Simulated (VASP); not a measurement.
# NbRu3 (Pm-3m) in VASP: further runs, part 2 of 2

VASP 6.6.1. Earlier steps stand in the parts before.

### 3 Single point, r2SCAN

This run uses another cell than the first one, of 15.77 Å³/atom.

Input file POSCAR:

```
NbRu3
1.0
    3.9808240039      0.0000000000      0.0000000000
    0.0000000000      3.9808240039      0.0000000000
    0.0000000000      0.0000000000      3.9808240039
Nb Ru
1 3
Direct
    0.0000000000      0.0000000000      0.0000000000
    0.0000000000      0.5000000000      0.5000000000
    0.5000000000      0.0000000000      0.5000000000
    0.5000000000      0.5000000000      0.0000000000
```

Input file INCAR.step1:

```
PREC = Accurate
ENCUT = 520
ISMEAR = -1
SIGMA = 0.1
LREAL = False
LASPH = True
NELM = 100
NBANDS = 36
GGA = PE
ALGO = Normal
EDIFF = 1E-4
LWAVE = True
LCHARG = False
```

Input file INCAR.step2:

```
PREC = Accurate
ENCUT = 520
EDIFF = 1E-6
ISMEAR = -1
SIGMA = 0.1
LREAL = False
LASPH = True
NELM = 100
ALGO = Normal
ISIF = 2
LWAVE = False
LCHARG = True
METAGGA = R2SCAN
LMIXTAU = True
LELF = True
LVHAR = True
NBANDS = 36
ISTART = 1
```

Input file KPOINTS:

```
Automatic mesh
0
Gamma
  6 6 6
```

Potentials or basis: VASP PAW PBE potentials, release 64 (Nb_sv, Ru_pv).

The run is started by

```
> cat potpaw_PBE.64/Nb_sv/POTCAR potpaw_PBE.64/Ru_pv/POTCAR > POTCAR
> cp INCAR.step1 INCAR
> mpirun -np 1 vasp_std > vasp.out
> cp INCAR.step2 INCAR
> mpirun -np 1 vasp_std > vasp.out
```

OUTCAR:

```text
PREC = Accurate
   ENCUT = 520
   EDIFF = 1E-6
   ISMEAR = -1
   LREAL = False
   LASPH = True
   NELM = 100
   ISIF = 2
   METAGGA = R2SCAN
   ISTART = 1

 ion  position               nearest neighbor table
   1  0.000  0.000  0.000-   2 2.81   3 2.81   4 2.81   2 2.81   3 2.81   2 2.81   4 2.81   2 2.81
                             3 2.81   4 2.81   3 2.81   4 2.81
   2  0.000  0.500  0.500-   1 2.81   3 2.81   4 2.81   1 2.81   4 2.81   1 2.81   3 2.81   1 2.81
                             3 2.81   4 2.81   4 2.81   3 2.81
   3  0.500  0.000  0.500-   1 2.81   2 2.81   4 2.81   1 2.81   4 2.81   2 2.81   4 2.81   4 2.81
                             1 2.81   2 2.81   1 2.81   2 2.81
   4  0.500  0.500  0.000-   1 2.81   2 2.81   3 2.81   2 2.81   3 2.81   1 2.81   3 2.81   3 2.81
                             1 2.81   2 2.81   2 2.81   1 2.81

  LATTYP: Found a simple cubic cell.
 ALAT       =     3.9808240039

  Lattice vectors:

 A1 = (   3.9808240039,   0.0000000000,   0.0000000000)
 A2 = (   0.0000000000,   3.9808240039,   0.0000000000)
 A3 = (   0.0000000000,   0.0000000000,   3.9808240039)

Analysis of symmetry for initial positions (statically):
=====================================================================
[... 174 lines left out ...]
 cond. band min:      10.9208330879   @ k =   0.5000   0.5000   0.0000
 fundamental gap:      0.0358680107
 Fermi energy:        10.9089139075

 k-point     1 :       0.0000    0.0000    0.0000
  band No.  band energies     occupation
      1     -45.9293      2.00000
      2     -33.0800      2.00000
      3     -33.0800      2.00000
      4     -33.0800      2.00000
      5     -32.7591      2.00000
      6     -32.7591      2.00000
[... 769 lines left out ...]
     35      14.0992      0.00000
     36      14.5043      0.00000

------------------------ aborting loop because EDIFF is reached ----------------------------------------

  FORCE on cell =-STRESS in cart. coord.  units (eV):
  Direction    XX          YY          ZZ          XY          YZ          ZX
  --------------------------------------------------------------------------------------
  -------------------------------------------------------------------------------------
  Total       -7.4888569     -7.4888569     -7.4888569      0.0000000      0.0000000      0.0000000
  in kB     -190.1985419   -190.1985419   -190.1985419      0.0000000      0.0000000      0.0000000
  external PRESSURE =    -190.1985419 kB  Pullay stress =       0.0000000 kB

 VOLUME and BASIS-vectors are now :
 -----------------------------------------------------------------------------
  energy-cutoff  :      520.00
  volume of cell :       63.08
      direct lattice vectors                 reciprocal lattice vectors
     3.980824004  0.000000000  0.000000000     0.251204273  0.000000000  0.000000000
     0.000000000  3.980824004  0.000000000     0.000000000  0.251204273  0.000000000
     0.000000000  0.000000000  3.980824004     0.000000000  0.000000000  0.251204273

 POSITION                                       TOTAL-FORCE (eV/Angst)
 -----------------------------------------------------------------------------------
      0.00000      0.00000      0.00000         0.000000      0.000000      0.000000
      0.00000      1.99041      1.99041         0.000000      0.000000      0.000000
      1.99041      0.00000      1.99041         0.000000      0.000000      0.000000
      1.99041      1.99041      0.00000         0.000000      0.000000      0.000000
 -----------------------------------------------------------------------------------
    total drift:                                0.000000      0.000000     -0.000000

  FREE ENERGIE OF THE ION-ELECTRON SYSTEM (eV)
  ---------------------------------------------------
  free  energy   TOTEN  =      -101.4846790545 eV

  energy  without entropy=     -101.3092591731  energy(sigma->0) =     -101.39696911
```

OUTCAR.step1:

```text
PREC = Accurate
   ENCUT = 520
   ISMEAR = -1
   LREAL = False
   LASPH = True
   NELM = 100
[... 1004 lines left out ...]
      0.00000      1.99041      1.99041         0.000000      0.000000      0.000000
      1.99041      0.00000      1.99041         0.000000      0.000000      0.000000
      1.99041      1.99041      0.00000         0.000000      0.000000      0.000000
 -----------------------------------------------------------------------------------
    total drift:                                0.000000      0.000000     -0.000000

  FREE ENERGIE OF THE ION-ELECTRON SYSTEM (eV)
  ---------------------------------------------------
  free  energy   TOTEN  =       -38.3198714009 eV

  energy  without entropy=      -38.1375520936  energy(sigma->0) =      -38.22871175
```

OSZICAR.step1:

```text
N       E                     dE             d eps       ncg     rms          rms(c)
DAV:   1     0.676835105791E+03    0.67684E+03   -0.32381E+04  1440   0.164E+03
DAV:   2    -0.129828985680E+02   -0.68982E+03   -0.67530E+03  1532   0.560E+02
DAV:   3    -0.394539480369E+02   -0.26471E+02   -0.24859E+02  2188   0.105E+02
DAV:   4    -0.408350991214E+02   -0.13812E+01   -0.13636E+01  2040   0.193E+01
DAV:   5    -0.408690723697E+02   -0.33973E-01   -0.33945E-01  2112   0.303E+00    0.174E+01
DAV:   6    -0.385455192419E+02    0.23236E+01   -0.64577E+00  1696   0.179E+01    0.434E+00
DAV:   7    -0.385296965137E+02    0.15823E-01   -0.21872E+00  2508   0.775E+00    0.403E+00
DAV:   8    -0.383172992644E+02    0.21240E+00   -0.72049E-01  1972   0.502E+00    0.145E+00
DAV:   9    -0.383194478996E+02   -0.21486E-02   -0.48047E-02  1744   0.139E+00    0.433E-01
DAV:  10    -0.383198734182E+02   -0.42552E-03   -0.45531E-03  2004   0.446E-01    0.739E-02
DAV:  11    -0.383198714009E+02    0.20173E-05   -0.29963E-04  1524   0.806E-02
   1 F= -.38319871E+02 E0= -.38228712E+02  d E =-.182319E+00
```

Run time: 99 s. Hardware: 1 thread of AMD EPYC 9R45 (Zen 5), shared host; peak memory 0.16 GiB.

Results:

| Item | Value |
| --- | --- |
| Free energy | -101.4847 eV |
| Pressure | -19.0 GPa |
| Band gap on the k mesh | zero (an odd number of electrons rules out a gap without spin polarisation) |

Caveat: the pressure is far from zero, so the cell isn’t at rest at this level; the potentials were made for another functional, which shifts forces and pressure.
